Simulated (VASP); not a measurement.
# Cs2TlBiF6 (Fm-3m) in VASP: single point with LDA

Aim: the single point of Cs2TlBiF6 with LDA.

All numbers are computed with VASP 6.6.1; they aren't measurements. Logs are shortened: lines on timing, memory, paths and dates and some standing lists are left out, and cuts for length are marked.

## (1) The cell of the first run

It takes space group Fm-3m (No. 225, cubic). The conventional cell has a = 9.727 Å, b = 9.727 Å, c = 9.727 Å, α = 90.00°, β = 90.00°, γ = 90.00°. Cs (site symmetry -43m) has 12 F at 3.44 Å and 4 Tl at 4.21 Å and 4 Bi at 4.21 Å within 4.5 Å. Within 3.5 Å of Tl (site symmetry m-3m) lie 6 F at 2.63 Å. Bi (site symmetry m-3m) has 6 F at 2.24 Å within 3.0 Å. F (site symmetry 4mm) has 1 Bi at 2.24 Å and 1 Tl at 2.63 Å within 3.0 Å.

## (2) Single point, LDA

INCAR reads:

```
SYSTEM = Cs2TlBiF6
PREC     = Accurate       ! precision mode
ENCUT    = 520            ! plane-wave cutoff, eV
EDIFF    = 1E-6           ! SCF threshold, eV
ISMEAR   = 0              ! smearing method
SIGMA    = 0.01           ! smearing width, eV
LREAL    = .False.        ! projectors in reciprocal space
LASPH    = .True.         ! aspherical terms in the spheres
NELM     = 60             ! most SCF steps
ALGO     = Normal         ! electronic algorithm
ISIF     = 2              ! what is computed and relaxed
LWAVE    = .False.        ! write WAVECAR
LCHARG   = .True.         ! write CHGCAR
GGA      = CA             ! functional
LELF     = .True.         ! ELF
LVHAR    = .True.       
NBANDS   = 55             ! bands
LUSENCCL = .False.
```

KPOINTS reads:

```
regular mesh
0
Gamma
  2 2 2
  0 0 0
```

POSCAR reads:

```
Cs2TlBiF6
1.0
    0.0000000000      4.8635000000      4.8635000000
    4.8635000000      0.0000000000      4.8635000000
    4.8635000000      4.8635000000      0.0000000000
Cs Tl Bi F
2 1 1 6
Direct
    0.2500000000      0.2500000000      0.2500000000
    0.7500000000      0.7500000000      0.7500000000
    0.5000000000      0.5000000000      0.5000000000
    0.0000000000      0.0000000000      0.0000000000
    0.7700000000      0.2300000000      0.2300000000
    0.2300000000      0.7700000000      0.2300000000
    0.2300000000      0.7700000000      0.7700000000
    0.7700000000      0.2300000000      0.7700000000
    0.2300000000      0.2300000000      0.7700000000
    0.7700000000      0.7700000000      0.2300000000
```

Potentials or basis: VASP PAW LDA potentials, release 64 (Cs_sv, Tl_d, Bi_d, F).

The run is started by

```
cat potpaw_LDA.64/Cs_sv/POTCAR potpaw_LDA.64/Tl_d/POTCAR potpaw_LDA.64/Bi_d/POTCAR potpaw_LDA.64/F/POTCAR > POTCAR
mpirun -np 1 vasp_std > vasp.out
```

OUTCAR:

```text
SYSTEM = Cs2TlBiF6
   PREC = Accurate
   ENCUT = 520
   EDIFF = 1E-6
   ISMEAR = 0
   LREAL = .False.
   LASPH = .True.
   NELM = 60
   ISIF = 2
   GGA = CA

 ion  position               nearest neighbor table
   1  0.250  0.250  0.250-
   2  0.750  0.750  0.750-
   3  0.500  0.500  0.500-   5 2.63   6 2.63   7 2.63   8 2.63   9 2.63  10 2.63
   4  0.000  0.000  0.000-   5 2.24   6 2.24   7 2.24   8 2.24   9 2.24  10 2.24
   5  0.770  0.230  0.230-   4 2.24   3 2.63
   6  0.230  0.770  0.230-   4 2.24   3 2.63
   7  0.230  0.770  0.770-   4 2.24   3 2.63
   8  0.770  0.230  0.770-   4 2.24   3 2.63
   9  0.230  0.230  0.770-   4 2.24   3 2.63
  10  0.770  0.770  0.230-   4 2.24   3 2.63

  LATTYP: Found a face centered cubic cell.
 ALAT       =     9.7270000000

  Lattice vectors:

 A1 = (   0.0000000000,   4.8635000000,   4.8635000000)
 A2 = (   4.8635000000,   0.0000000000,   4.8635000000)
 A3 = (   4.8635000000,   4.8635000000,   0.0000000000)

Analysis of symmetry for initial positions (statically):
=====================================================================
 Subroutine PRICEL returns:
 Original cell was already a primitive cell.

 Routine SETGRP: Setting up the symmetry group for a
 face centered cubic supercell.

 Subroutine GETGRP returns: Found 48 space group operations
 (whereof 48 operations were pure point group operations)
 out of a pool of 48 trial point group operations.

The static configuration has the point symmetry O_h .

Analysis of symmetry for dynamics (positions and initial velocities):
=====================================================================
 Subroutine PRICEL returns:
 Original cell was already a primitive cell.

 Routine SETGRP: Setting up the symmetry group for a
 face centered cubic supercell.

 Subroutine GETGRP returns: Found 48 space group operations
 (whereof 48 operations were pure point group operations)
 out of a pool of 48 trial point group operations.

The dynamic configuration has the point symmetry O_h .

 Subroutine INISYM returns: Found 48 space group operations
 (whereof 48 operations are pure point group operations),
 and found     1 'primitive' translations

----------------------------------------------------------------------------------------

                                     Primitive cell

  volume of cell :     230.0789

  direct lattice vectors                    reciprocal lattice vectors
     0.000000000  4.863500000  4.863500000    -0.102806621  0.102806621  0.102806621
     4.863500000  0.000000000  4.863500000     0.102806621 -0.102806621  0.102806621
     4.863500000  4.863500000  0.000000000     0.102806621  0.102806621 -0.102806621

  length of vectors
     6.878027661  6.878027661  6.878027661     0.178066290  0.178066290  0.178066290

  position of ions in fractional coordinates (direct lattice)
     0.250000000  0.250000000  0.250000000
     0.750000000  0.750000000  0.750000000
     0.500000000  0.500000000  0.500000000
     0.000000000  0.000000000  0.000000000
     0.770000000  0.230000000  0.230000000
     0.230000000  0.770000000  0.230000000
     0.230000000  0.770000000  0.770000000
     0.770000000  0.230000000  0.770000000
     0.230000000  0.230000000  0.770000000
     0.770000000  0.770000000  0.230000000

  ion indices of the primitive-cell ions
   primitive index   ion index
                 1           1
                 2           2
                 3           3
                 4           4
                 5           5
                 6           6
                 7           7
                 8           8
                 9           9
                10          10

----------------------------------------------------------------------------------------

 KPOINTS: regular mesh

Automatic generation of k-mesh.
 Grid dimensions read from file:
 generate k-points for:    2    2    2

 Generating k-lattice:

  Cartesian coordinates                     Fractional coordinates (reciprocal lattice)
    -0.051403310  0.051403310  0.051403310     0.500000000  0.000000000  0.000000000
     0.051403310 -0.051403310  0.051403310     0.000000000  0.500000000  0.000000000
     0.051403310  0.051403310 -0.051403310     0.000000000  0.000000000  0.500000000

  Length of vectors
     0.089033145  0.089033145  0.089033145

  Shift w.r.t. Gamma in fractional coordinates (k-lattice)
     0.000000000  0.000000000  0.000000000

 Subroutine IBZKPT returns following result:
 ===========================================

 Found      3 irreducible k-points:

 Following reciprocal coordinates:
            Coordinates               Weight
  0.000000  0.000000  0.000000      1.000000
  0.500000  0.000000  0.000000      4.000000
  0.500000  0.500000  0.000000      3.000000
   k-points           NKPTS =      3   k-points in BZ     NKDIM =      3   number of bands    NBANDS=     55
   number of dos      NEDOS =    301   number of ions     NIONS =     10
   total plane-waves  NPLWV = 157464
   dimension x,y,z NGX =    54 NGY =   54 NGZ =   54
   dimension x,y,z NGXF=   108 NGYF=  108 NGZF=  108
   ions per type =               2   1   1   6
   NGX,Y,Z   is equivalent  to a cutoff of  13.05, 13.05, 13.05 a.u.
   NGXF,Y,Z  is equivalent  to a cutoff of  26.10, 26.10, 26.10 a.u.
 SYSTEM =  Cs2TlBiF6
   PREC   = accura    normal or accurate (medium, high low for compatibility)
   ISTART =      0    job   : 0-new  1-cont  2-samecut
   ICHARG =      2    charge: 1-file 2-atom 10-const
   ISPIN  =      1    spin polarized calculation?
   LNONCOLLINEAR =      F non collinear calculations
   LSORBIT =      F    spin-orbit coupling
   LASPH  =      T    aspherical Exc in radial PAW
   ENCUT  =  520.0 eV  38.22 Ry    6.18 a.u.  12.79 12.79 12.79*2*pi/ulx,y,z
   NELM   =     60;   NELMIN=  2; NELMDL= -5     # of ELM steps
   EDIFF  = 0.1E-05   stopping-criterion for ELM
   LREAL  =      F    real-space projection
   EDIFFG = 0.1E-04   stopping-criterion for IOM
   NSW    =      0    number of steps for IOM
   IBRION =     -1    ionic relax: 0-MD 1-quasi-New 2-CG
   NFREE  =      0    steps in history (QN), initial steepest desc. (CG)
   ISIF   =      2    stress and relaxation
   ISYM   =      2    0-nonsym 1-usesym 2-fastsym
   POTIM  = 0.5000    time-step for ionic-motion
   TEBEG  =    0.0;   TEEND  =   0.0 temperature during run
   PSTRESS=    0.0 pullay stress
   NELECT =      88.0000    total number of electrons
   NUPDOWN=      -1.0000    fix difference up-down
   EMIN   =  10.00;   EMAX   =-10.00  energy-range for DOS
   EFERMI =   0.00;   METHOD = LEGACY
   ISMEAR =     0;   SIGMA  =   0.01  broadening in eV -4-tet -1-fermi 0-gaus
   EFERMI_NEDOS =   21; number of points for ismear=-14 and -15
   IALGO  =     38    algorithm
   IMIX   =      4    mixing-type and parameters
     AMIX     =   0.40;   BMIX     =  1.00
     AMIX_MAG =   1.60;   BMIX_MAG =  1.00
  volume/ion in A,a.u.               =      23.01       155.26
  Fermi-wavevector in a.u.,A,eV,Ry     =   1.188348  2.245651 19.213737  1.412170
  Thomas-Fermi vector in A             =   2.324479
   LORBIT       =      0    0 simple, 1 ext, 2 COOP (PROOUT), +10 PAW based schemes
   GGA     = CA    functional components
   LHFCALC =     F    Hartree Fock is set to
   AEXX    =    0.0000 exact exchange contribution
   IVDW    =     0    specifies the selected vdW correction
   LEPSILON=     F    determine dielectric tensor
   LRPA    =     F    only Hartree local field effects (RPA)
 non-spin polarized calculation
 Gauss-broadening in eV      SIGMA  =   0.01
  energy-cutoff  :      520.00
  volume of cell :      230.08
 maximum number of plane-waves:      6230
 NGX is ok and might be reduce to    54
   NGX = 25   NGY = 25   NGZ = 25

 number of electron      87.9999973 magnetization

 Free energy of the ion-electron system (eV)
  ---------------------------------------------------
  ext. energy  EPLUGINS =         0.00000000
  ---------------------------------------------------
  free energy    TOTEN  =       -47.53505881 eV

  energy without entropy =      -47.53505881  energy(sigma->0) =      -47.53505881

 E-fermi :   1.6693     XC(G=0):  -9.0257

 val. band max:        1.5912446767   @ k =   0.0000   0.0000   0.0000
 cond. band min:       4.2407440074   @ k =   0.0000   0.0000   0.0000
 fundamental gap:      2.6494993307
 Fermi energy:         1.6693163313

 k-point     1 :       0.0000    0.0000    0.0000
  band No.  band energies     occupation
      1     -21.7443      2.00000
      2     -21.7443      2.00000
      3     -20.9564      2.00000
      4     -20.9564      2.00000
      5     -20.9564      2.00000
      6     -20.8802      2.00000
[... 47 lines left out ...]
     54       8.2915      0.00000
     55       8.2915      0.00000

 k-point     2 :       0.5000    0.0000    0.0000
  band No.  band energies     occupation
      1     -21.7455      2.00000
      2     -21.7455      2.00000
      3     -20.9567      2.00000
      4     -20.9564      2.00000
      5     -20.9564      2.00000
      6     -20.8304      2.00000
[... 47 lines left out ...]
     54       7.6667      0.00000
     55       7.8212      0.00000

 k-point     3 :       0.5000    0.5000    0.0000
  band No.  band energies     occupation
      1     -21.7526      2.00000
      2     -21.7440      2.00000
      3     -20.9568      2.00000
      4     -20.9564      2.00000
      5     -20.9564      2.00000
      6     -20.8216      2.00000
[... 47 lines left out ...]
     54       8.2109      0.00000
     55       8.2109      0.00000

------------------------ aborting loop because EDIFF is reached ----------------------------------------

  FORCE on cell =-STRESS in cart. coord.  units (eV):
  Direction    XX          YY          ZZ          XY          YZ          ZX
  --------------------------------------------------------------------------------------
  -------------------------------------------------------------------------------------
  Total       -2.4387519     -2.4387519     -2.4387519     -0.0000000     -0.0000000      0.0000000
  in kB      -16.9824929    -16.9824929    -16.9824929     -0.0000000     -0.0000000      0.0000000
  external PRESSURE =     -16.9824929 kB  Pullay stress =       0.0000000 kB

 VOLUME and BASIS-vectors are now :
 -----------------------------------------------------------------------------
  energy-cutoff  :      520.00
  volume of cell :      230.08
      direct lattice vectors                 reciprocal lattice vectors
     0.000000000  4.863500000  4.863500000    -0.102806621  0.102806621  0.102806621
     4.863500000  0.000000000  4.863500000     0.102806621 -0.102806621  0.102806621
     4.863500000  4.863500000  0.000000000     0.102806621  0.102806621 -0.102806621

 POSITION                                       TOTAL-FORCE (eV/Angst)
 -----------------------------------------------------------------------------------
      2.43175      2.43175      2.43175         0.000000     -0.000000      0.000000
      7.29525      7.29525      7.29525         0.000000      0.000000     -0.000000
      4.86350      4.86350      4.86350         0.000000      0.000000      0.000000
      0.00000      0.00000      0.00000         0.000000      0.000000     -0.000000
      2.23721      4.86350      4.86350         0.131921      0.000000      0.000000
      4.86350      2.23721      4.86350         0.000000      0.131921      0.000000
      7.48979      4.86350      4.86350        -0.131921      0.000000      0.000000
      4.86350      7.48979      4.86350         0.000000     -0.131921      0.000000
      4.86350      4.86350      2.23721         0.000000      0.000000      0.131921
      4.86350      4.86350      7.48979         0.000000      0.000000     -0.131921
 -----------------------------------------------------------------------------------
    total drift:                                0.000000      0.000000      0.000000

  FREE ENERGIE OF THE ION-ELECTRON SYSTEM (eV)
  ---------------------------------------------------
  free  energy   TOTEN  =       -47.5350588111 eV

  energy  without entropy=      -47.5350588111  energy(sigma->0) =      -47.53505881
```

It used 21 s of CPU time on 1 × NVIDIA H100 80GB with 1 thread of AMD EPYC 7R13 Processor (Zen 3), on a shared host.

Results:

```
Free energy            : -47.5351 eV
Pressure               : -1.7 GPa
Largest force          : 0.132 eV/Å
Band gap on the k mesh : 2.65 eV, direct
```

Forces on the atoms (eV/Å):
```
Cs   0.000  0.000  0.000
Cs   0.000  0.000  0.000
Tl   0.000  0.000  0.000
Bi   0.000  0.000  0.000
F    0.132  0.000  0.000
F    0.000  0.132  0.000
F   -0.132  0.000  0.000
F    0.000 -0.132  0.000
F    0.000  0.000  0.132
F    0.000  0.000 -0.132
```

Caveat: the k points lie up to 0.56 Å⁻¹ apart; spin-orbit coupling is left out, which moves the levels of the heavy elements.
